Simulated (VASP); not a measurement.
# SnF4 (I4/mmm) in VASP: further runs

Runs on SnF4. Level: r2SCAN. Tasks: single point.

All numbers are computed with VASP 6.6.1; they aren't measurements. Logs are shortened: lines on timing, memory, paths and dates and some standing lists are left out, and cuts for length are marked.

## Step 1: The cell of the first run

The structure is tetragonal, space group I4/mmm (No. 139). Conventional cell: a = 4.374 Å, b = 4.374 Å, c = 7.296 Å, α = 90.00°, β = 90.00°, γ = 90.00°. Within 2.3 Å of Sn (site symmetry 4/mmm) lie 6 F at 1.73 to 2.19 Å. F (site symmetry 4mm) has 1 Sn at 1.73 Å within 2.3 Å. Within 3.1 Å of F (site symmetry mmm) lie 2 Sn at 2.19 Å and 12 F at 2.79 to 3.09 Å.

## Step 2: Single point, r2SCAN (strain +0.080 along x and y, -0.080 along z)

Contents of POSCAR:

```
SnF4
1.0
   -2.1870000000      2.1870000000      3.6478000000
    2.1870000000     -2.1870000000      3.6478000000
    2.1870000000      2.1870000000     -3.6478000000
Sn F
1 4
Direct
    0.0000000000      0.0000000000      0.0000000000
    0.2370000000      0.2370000000      0.0000000000
    0.7630000000      0.7630000000      0.0000000000
    0.5000000000      0.0000000000      0.5000000000
    0.0000000000      0.5000000000      0.5000000000
```

Contents of INCAR.step1:

```
PREC = Accurate
ENCUT = 520
ISMEAR = 0
SIGMA = 0.05
LREAL = False
LASPH = True
NELM = 60
NBANDS = 29
GGA = PE
ALGO = Normal
EDIFF = 1E-4
LWAVE = True
LCHARG = False
```

Contents of INCAR.step2:

```
PREC = Accurate
ENCUT = 520
EDIFF = 1E-6
ISMEAR = 0
SIGMA = 0.05
LREAL = False
LASPH = True
NELM = 60
ALGO = Normal
ISIF = 2
LWAVE = False
LCHARG = False
METAGGA = R2SCAN
LMIXTAU = True
NBANDS = 29
ISTART = 1
```

Contents of KPOINTS:

```
Automatic mesh
0
Gamma
  8 8 8
```

Potentials or basis: VASP PAW PBE potentials, release 64 (Sn_d, F).

The run is started by

```bash
$ cat potpaw_PBE.64/Sn_d/POTCAR potpaw_PBE.64/F/POTCAR > POTCAR
$ cp INCAR.step1 INCAR
$ mpirun -np 1 vasp_std > vasp.out
$ cp INCAR.step2 INCAR
$ mpirun -np 1 vasp_std > vasp.out
```

OUTCAR:

```text
PREC = Accurate
   ENCUT = 520
   EDIFF = 1E-6
   ISMEAR = 0
   LREAL = False
   LASPH = True
   NELM = 60
   ISIF = 2
   METAGGA = R2SCAN
   ISTART = 1

 ion  position               nearest neighbor table
   1  0.000  0.000  0.000-   2 1.73   3 1.73   4 2.19   5 2.19   5 2.19   4 2.19
   2  0.237  0.237  0.000-   1 1.73
   3  0.763  0.763  0.000-   1 1.73
   4  0.500  0.000  0.500-   1 2.19   1 2.19
   5  0.000  0.500  0.500-   1 2.19   1 2.19

  LATTYP: Found a body centered tetragonal cell.
 ALAT       =     4.3740000000
 C/A-ratio  =     1.6679469593

  Lattice vectors:

 A1 = (  -2.1870000000,   2.1870000000,   3.6478000000)
 A2 = (   2.1870000000,  -2.1870000000,   3.6478000000)
 A3 = (   2.1870000000,   2.1870000000,  -3.6478000000)

Analysis of symmetry for initial positions (statically):
=====================================================================
 Subroutine PRICEL returns:
 Original cell was already a primitive cell.

 Routine SETGRP: Setting up the symmetry group for a
 body centered tetragonal supercell.

 Subroutine GETGRP returns: Found 16 space group operations
 (whereof 16 operations were pure point group operations)
 out of a pool of 16 trial point group operations.

The static configuration has the point symmetry D_4h.

Analysis of symmetry for dynamics (positions and initial velocities):
=====================================================================
 Subroutine PRICEL returns:
 Original cell was already a primitive cell.

 Routine SETGRP: Setting up the symmetry group for a
 body centered tetragonal supercell.

 Subroutine GETGRP returns: Found 16 space group operations
 (whereof 16 operations were pure point group operations)
 out of a pool of 16 trial point group operations.

The dynamic configuration has the point symmetry D_4h.

 Subroutine INISYM returns: Found 16 space group operations
 (whereof 16 operations are pure point group operations),
 and found     1 'primitive' translations

----------------------------------------------------------------------------------------

                                     Primitive cell

  volume of cell :      69.7893

  direct lattice vectors                    reciprocal lattice vectors
    -2.187000000  2.187000000  3.647800000     0.000000000  0.228623685  0.137068918
     2.187000000 -2.187000000  3.647800000     0.228623685  0.000000000  0.137068918
     2.187000000  2.187000000 -3.647800000     0.228623685  0.228623685  0.000000000

  length of vectors
     4.782508007  4.782508007  4.782508007     0.266564585  0.266564585  0.323322717

  position of ions in fractional coordinates (direct lattice)
     0.000000000  0.000000000  0.000000000
     0.237000000  0.237000000  0.000000000
     0.763000000  0.763000000  0.000000000
     0.500000000  0.000000000  0.500000000
     0.000000000  0.500000000  0.500000000

  ion indices of the primitive-cell ions
   primitive index   ion index
                 1           1
                 2           2
                 3           3
                 4           4
                 5           5

----------------------------------------------------------------------------------------

 KPOINTS: Automatic mesh

Automatic generation of k-mesh.
 Grid dimensions read from file:
 generate k-points for:    8    8    8

 Generating k-lattice:

  Cartesian coordinates                     Fractional coordinates (reciprocal lattice)
     0.000000000  0.028577961  0.017133615     0.125000000  0.000000000 -0.000000000
     0.028577961  0.000000000  0.017133615     0.000000000  0.125000000 -0.000000000
     0.028577961  0.028577961  0.000000000     0.000000000  0.000000000  0.125000000

  Length of vectors
     0.033320573  0.033320573  0.040415340

  Shift w.r.t. Gamma in fractional coordinates (k-lattice)
     0.000000000  0.000000000  0.000000000

 Subroutine IBZKPT returns following result:
 ===========================================

 Found     59 irreducible k-points:

 Following reciprocal coordinates:
            Coordinates               Weight
  0.000000  0.000000  0.000000      1.000000
  0.125000  0.000000  0.000000      8.000000
  0.250000  0.000000  0.000000      8.000000
  0.375000  0.000000  0.000000      8.000000
  0.500000  0.000000  0.000000      4.000000
  0.125000  0.125000  0.000000      8.000000
[... 16 lines left out ...]
  0.250000  0.125000  0.125000     16.000000
  0.375000  0.125000  0.125000      8.000000
 [... further k-points ...]
   k-points           NKPTS =     59   k-points in BZ     NKDIM =     59   number of bands    NBANDS=     29
   number of dos      NEDOS =    301   number of ions     NIONS =      5
   total plane-waves  NPLWV =  46656
   dimension x,y,z NGX =    36 NGY =   36 NGZ =   36
   dimension x,y,z NGXF=    72 NGYF=   72 NGZF=   72
   ions per type =               1   4
   NGX,Y,Z   is equivalent  to a cutoff of  12.51, 12.51, 12.51 a.u.
[... 50 lines left out ...]

 Free energy of the ion-electron system (eV)
  ---------------------------------------------------
  ext. energy  EPLUGINS =         0.00000000
  ---------------------------------------------------
  free energy    TOTEN  =       -48.75645452 eV

  energy without entropy =      -48.75645452  energy(sigma->0) =      -48.75645452

 E-fermi :  -1.3813     XC(G=0):  -9.9166

 val. band max:       -1.6181259582   @ k =   0.5000   0.5000   0.0000
 cond. band min:       3.3066442289   @ k =   0.0000   0.0000   0.0000
 fundamental gap:      4.9247701871
 Fermi energy:        -1.3812592530

 k-point     1 :       0.0000    0.0000    0.0000
  band No.  band energies     occupation
      1     -25.6589      2.00000
      2     -23.7389      2.00000
      3     -22.9676      2.00000
      4     -22.8438      2.00000
      5     -20.7106      2.00000
      6     -20.6212      2.00000
[... 21 lines left out ...]
     28      15.2325      0.00000
     29      15.7170      0.00000

 k-point     2 :       0.1250    0.0000    0.0000
  band No.  band energies     occupation
      1     -25.6519      2.00000
      2     -23.7517      2.00000
      3     -22.9441      2.00000
      4     -22.8070      2.00000
      5     -20.7114      2.00000
      6     -20.6217      2.00000
[... 21 lines left out ...]
     28      15.2108      0.00000
     29      15.6136      0.00000

 k-point     3 :       0.2500    0.0000    0.0000
  band No.  band energies     occupation
      1     -25.6350      2.00000
      2     -23.7818      2.00000
      3     -22.9154      2.00000
      4     -22.6801      2.00000
      5     -20.7133      2.00000
      6     -20.6228      2.00000
[... 21 lines left out ...]
     28      15.1560      0.00000
     29      15.8683      0.00000

 k-point     4 :       0.3750    0.0000    0.0000
  band No.  band energies     occupation
      1     -25.6180      2.00000
      2     -23.8099      2.00000
      3     -22.9022      2.00000
      4     -22.5153      2.00000
      5     -20.7153      2.00000
      6     -20.6241      2.00000
[... 21 lines left out ...]
     28      15.2255      0.00000
     29      16.3125      0.00000

 k-point     5 :       0.5000    0.0000    0.0000
  band No.  band energies     occupation
      1     -25.6109      2.00000
      2     -23.8209      2.00000
      3     -22.8985      2.00000
      4     -22.4352      2.00000
      5     -20.7161      2.00000
      6     -20.6248      2.00000
[... 21 lines left out ...]
     28      15.2965      0.00000
     29      16.6176      0.00000
[... 510 lines left out ...]
     28      15.0974      0.00000
     29      17.0074      0.00000

 k-point    22 :       0.1250    0.1250    0.1250
  band No.  band energies     occupation
      1     -25.6275      2.00000
      2     -23.7904      2.00000
      3     -22.7488      2.00000
      4     -22.6470      2.00000
      5     -20.7163      2.00000
      6     -20.6239      2.00000
[... 21 lines left out ...]
     28      14.8910      0.00000
     29      16.2050      0.00000

 k-point    23 :       0.2500    0.1250    0.1250
  band No.  band energies     occupation
      1     -25.6154      2.00000
      2     -23.8098      2.00000
      3     -22.7037      2.00000
      4     -22.5151      2.00000
      5     -20.7182      2.00000
      6     -20.6244      2.00000
[... 21 lines left out ...]
     28      15.0709      0.00000
     29      16.4792      0.00000

 k-point    24 :       0.3750    0.1250    0.1250
  band No.  band energies     occupation
      1     -25.6104      2.00000
      2     -23.8175      2.00000
      3     -22.6977      2.00000
      4     -22.4372      2.00000
      5     -20.7190      2.00000
      6     -20.6254      2.00000
[... 21 lines left out ...]
     28      15.4317      0.00000
     29      16.3121      0.00000

 [... further k-points ...]

------------------------ aborting loop because EDIFF is reached ----------------------------------------

  FORCE on cell =-STRESS in cart. coord.  units (eV):
  Direction    XX          YY          ZZ          XY          YZ          ZX
  --------------------------------------------------------------------------------------
  -------------------------------------------------------------------------------------
  Total       -5.6619127     -5.6619127     21.1034114      0.0000000     -0.0000000     -0.0000000
  in kB     -129.9825864   -129.9825864    484.4786810      0.0000000     -0.0000000     -0.0000000
  external PRESSURE =      74.8378361 kB  Pullay stress =       0.0000000 kB

 VOLUME and BASIS-vectors are now :
 -----------------------------------------------------------------------------
  energy-cutoff  :      520.00
  volume of cell :       69.79
      direct lattice vectors                 reciprocal lattice vectors
    -2.187000000  2.187000000  3.647800000     0.000000000  0.228623685  0.137068918
     2.187000000 -2.187000000  3.647800000     0.228623685  0.000000000  0.137068918
     2.187000000  2.187000000 -3.647800000     0.228623685  0.228623685  0.000000000

 POSITION                                       TOTAL-FORCE (eV/Angst)
 -----------------------------------------------------------------------------------
      0.00000      0.00000      0.00000         0.000000      0.000000      0.000000
      0.00000      0.00000      1.72906         0.000000      0.000000      5.940897
      0.00000      0.00000      5.56654        -0.000000     -0.000000     -5.940897
      0.00000      2.18700      0.00000         0.000000      0.000000      0.000000
      2.18700      0.00000      0.00000         0.000000      0.000000     -0.000000
 -----------------------------------------------------------------------------------
    total drift:                                0.000000      0.000000     -0.000000

  FREE ENERGIE OF THE ION-ELECTRON SYSTEM (eV)
  ---------------------------------------------------
  free  energy   TOTEN  =       -48.7564545157 eV

  energy  without entropy=      -48.7564545157  energy(sigma->0) =      -48.75645452
```

It took 14 min on 1 thread of Oxide Virtual Turin-like, shared host; peak memory 0.24 GiB.

Results:

- Free energy: -48.7565 eV
- Pressure: 7.5 GPa
- Largest force: 5.941 eV/Å
- Band gap on the k mesh: 4.92 eV (least direct gap 5.25 eV)

Forces in eV/Å, atoms in the order of the input:
```
Sn   0.000  0.000  0.000
F    0.000  0.000  5.941
F    0.000  0.000 -5.941
F    0.000  0.000  0.000
F    0.000  0.000  0.000
```

Caveat: the cell differs from its parent crystal (strain +0.080 along x and y, -0.080 along z); the stress differs along the axes, from -13 to 48 GPa; the PAW data sets were made with another functional, which shifts forces and pressure a little; spin-orbit coupling is left out, which moves the levels of the heavy elements. A k mesh can miss the band edges.

## Step 3: Single point, r2SCAN (strain +0.000 along x and y, +0.080 along z)

Edit POSCAR of step 2 so:

```diff
@@ -2,5 +2,5 @@
 1.0
-   -2.1870000000      2.1870000000      3.6478000000
-    2.1870000000     -2.1870000000      3.6478000000
-    2.1870000000      2.1870000000     -3.6478000000
+   -2.0250000000      2.0250000000      4.2822000000
+    2.0250000000     -2.0250000000      4.2822000000
+    2.0250000000      2.0250000000     -4.2822000000
 Sn F
```

Contents of INCAR.step1:

```
ALGO = Normal
EDIFF = 1E-4
ENCUT = 520
GGA = PE
ISMEAR = 0
LASPH = True
LCHARG = False
LREAL = False
LWAVE = True
NBANDS = 29
NELM = 80
PREC = Accurate
SIGMA = 0.05
```

Contents of INCAR.step2:

```
ALGO = Normal
EDIFF = 1E-6
ENCUT = 520
ISIF = 2
ISMEAR = 0
ISTART = 1
LASPH = True
LCHARG = False
LMIXTAU = True
LREAL = False
LWAVE = False
METAGGA = R2SCAN
NBANDS = 29
NELM = 80
PREC = Accurate
SIGMA = 0.05
```

Contents of KPOINTS:

```
k-points
0
Gamma
  8 8 8
```

Potentials or basis: VASP PAW PBE potentials, release 64 (Sn_d, F).

The run is started by

```bash
$ cat potpaw_PBE.64/Sn_d/POTCAR potpaw_PBE.64/F/POTCAR > POTCAR
$ cp INCAR.step1 INCAR
$ mpirun -np 1 vasp_std > vasp.out
$ cp INCAR.step2 INCAR
$ mpirun -np 1 vasp_std > vasp.out
```

It took 14 min on 1 thread of Oxide Virtual Turin-like, shared host; peak memory 0.28 GiB.

The run converged. Its results:

```
Free energy            : -49.6768 eV
Pressure               : -7.5 GPa
Largest force          : 2.290 eV/Å
Band gap on the k mesh : 2.66 eV (least direct gap 2.85 eV)
```

Forces in eV/Å, atoms in the order of the input:
```
Sn   0.000  0.000  0.000
F    0.000  0.000 -2.290
F    0.000  0.000  2.290
F    0.000  0.000  0.000
F    0.000  0.000  0.000
```

Stress tensor (GPa, compression positive):
```
  1.26   0.00   0.00
  0.00   1.26   0.00
  0.00   0.00 -24.99
```

Levels at points of the mesh, in eV from the valence-band top:
```tsv
k point	band 17	band 18	band 19	band 20	band 21	band 22	band 23	band 24	band 25	band 26
(0.00, 0.00, 0.00)	-1.72	-1.21	-1.21	-0.19	-0.19	2.66	11.36	12.75	12.76	12.76
(0.50, 0.00, 0.00)	-1.71	-0.86	-0.73	-0.67	-0.67	5.24	9.18	11.14	12.33	13.97
(0.50, 0.50, 0.00)	-1.72	-1.41	-1.09	-0.16	0.00	7.10	8.72	9.22	10.44	13.65
(0.50, 0.50, 0.50)	-2.09	-1.15	-1.15	-0.15	-0.15	3.60	9.89	12.16	13.21	13.21
```

Caveat: the cell differs from its parent crystal (strain +0.000 along x and y, +0.080 along z); the stress differs along the axes, from -25 to 1 GPa; the PAW data sets were made with another functional, which shifts forces and pressure a little; spin-orbit coupling is left out, which moves the levels of the heavy elements.

## Step 4: Single point, r2SCAN (strain +0.040 along x and y, +0.000 along z)

Edit POSCAR of step 3 so:

```diff
@@ -2,5 +2,5 @@
 1.0
-   -2.0250000000      2.0250000000      4.2822000000
-    2.0250000000     -2.0250000000      4.2822000000
-    2.0250000000      2.0250000000     -4.2822000000
+   -2.1060000000      2.1060000000      3.9650000000
+    2.1060000000     -2.1060000000      3.9650000000
+    2.1060000000      2.1060000000     -3.9650000000
 Sn F
```

Contents of INCAR.step1:

```
SYSTEM = SnF4
  PREC = Accurate
  ENCUT = 520
  ISMEAR = 0
  SIGMA = 0.05
  LREAL = .FALSE.
  LASPH = .TRUE.
  NELM = 80
  NBANDS = 29
  GGA = PE
  ALGO = Normal
  EDIFF = 1E-4
  LWAVE = .TRUE.
  LCHARG = .FALSE.
```

Contents of INCAR.step2:

```
SYSTEM = SnF4
  PREC = Accurate
  ENCUT = 520
  EDIFF = 1E-6
  ISMEAR = 0
  SIGMA = 0.05
  LREAL = .FALSE.
  LASPH = .TRUE.
  NELM = 80
  ALGO = Normal
  ISIF = 2
  LWAVE = .FALSE.
  LCHARG = .FALSE.
  METAGGA = R2SCAN
  LMIXTAU = .TRUE.
  NBANDS = 29
  ISTART = 1
```

Contents of KPOINTS:

```
Automatic mesh
0
G
  8 8 8
  0 0 0
```

The run is started by

```bash
$ cat potpaw_PBE.64/Sn_d/POTCAR potpaw_PBE.64/F/POTCAR > POTCAR
$ cp INCAR.step1 INCAR
$ mpirun -np 1 vasp_std > vasp.out
$ cp INCAR.step2 INCAR
$ mpirun -np 1 vasp_std > vasp.out
```

Run time: 17 min. Hardware: 1 thread of Oxide Virtual Turin-like, shared host; peak memory 0.28 GiB.

The run converged. Its results:

| Quantity | Value |
| --- | --- |
| Free energy | -49.9709 eV |
| Pressure | -4.6 GPa |
| Largest force | 0.322 eV/Å |
| Band gap on the k mesh | 4.09 eV (least direct gap 4.29 eV) |

Forces in eV/Å, atoms in the order of the input:
```
Sn   0.000  0.000  0.000
F    0.000  0.000  0.322
F    0.000  0.000 -0.322
F    0.000  0.000  0.000
F    0.000  0.000  0.000
```

Stress tensor (GPa, compression positive):
```
-7.96  0.00  0.00
 0.00 -7.96  0.00
 0.00  0.00  2.03
```

Levels at points of the mesh, in eV from the valence-band top:
| k point | band 17 | band 18 | band 19 | band 20 | band 21 | band 22 | band 23 | band 24 | band 25 | band 26 |
| --- | --- | --- | --- | --- | --- | --- | --- | --- | --- | --- |
| (0.00, 0.00, 0.00) | -0.99 | -0.99 | -0.83 | -0.20 | -0.20 | 4.09 | 12.56 | 13.30 | 13.30 | 15.11 |
| (0.50, 0.00, 0.00) | -1.02 | -0.61 | -0.60 | -0.48 | -0.28 | 6.54 | 10.04 | 12.87 | 12.93 | 14.86 |
| (0.50, 0.50, 0.00) | -0.84 | -0.72 | -0.30 | -0.27 | 0.00 | 8.22 | 9.52 | 10.01 | 12.38 | 14.80 |
| (0.50, 0.50, 0.50) | -1.24 | -0.75 | -0.75 | -0.14 | -0.14 | 5.18 | 11.38 | 13.64 | 13.71 | 13.71 |

Caveat: the cell differs from its parent crystal (strain +0.040 along x and y, +0.000 along z); the stress differs along the axes, from -8 to 2 GPa; the PAW data sets were made with another functional, which shifts forces and pressure a little; spin-orbit coupling is left out, which moves the levels of the heavy elements. A k mesh can miss the band edges.

## Step 5: Overview

```csv
cell,gap on the mesh (eV),pressure (GPa),largest force (eV/Å)
"a = 4.783 Å, angles 125.6, 125.6, 80.6°, 5 atoms",4.92,7.5,5.94
"a = 5.152 Å, angles 133.7, 133.7, 67.5°, 5 atoms",2.66,-7.5,2.29
"a = 4.959 Å, angles 129.7, 129.7, 73.8°, 5 atoms",4.09,-4.6,0.32
```

Alike in all rows: task single point; level r2SCAN; potentials or basis VASP PAW PBE potentials, release 64 (Sn_d, F); no spin polarisation; k mesh 8 × 8 × 8; cutoff (eV) 520; smearing gaussian 0.05 eV.

Caveats: the PAW data sets were made with another functional, which shifts forces and pressure a little; spin-orbit coupling is left out, which moves the levels of the heavy elements; the stress differs along the axes, from -13 to 48 GPa (at least some runs); the stress differs along the axes, from -25 to 1 GPa (at least some runs); the stress differs along the axes, from -8 to 2 GPa (at least some runs).

Absolute energies hang on the potentials; compare differences alone.
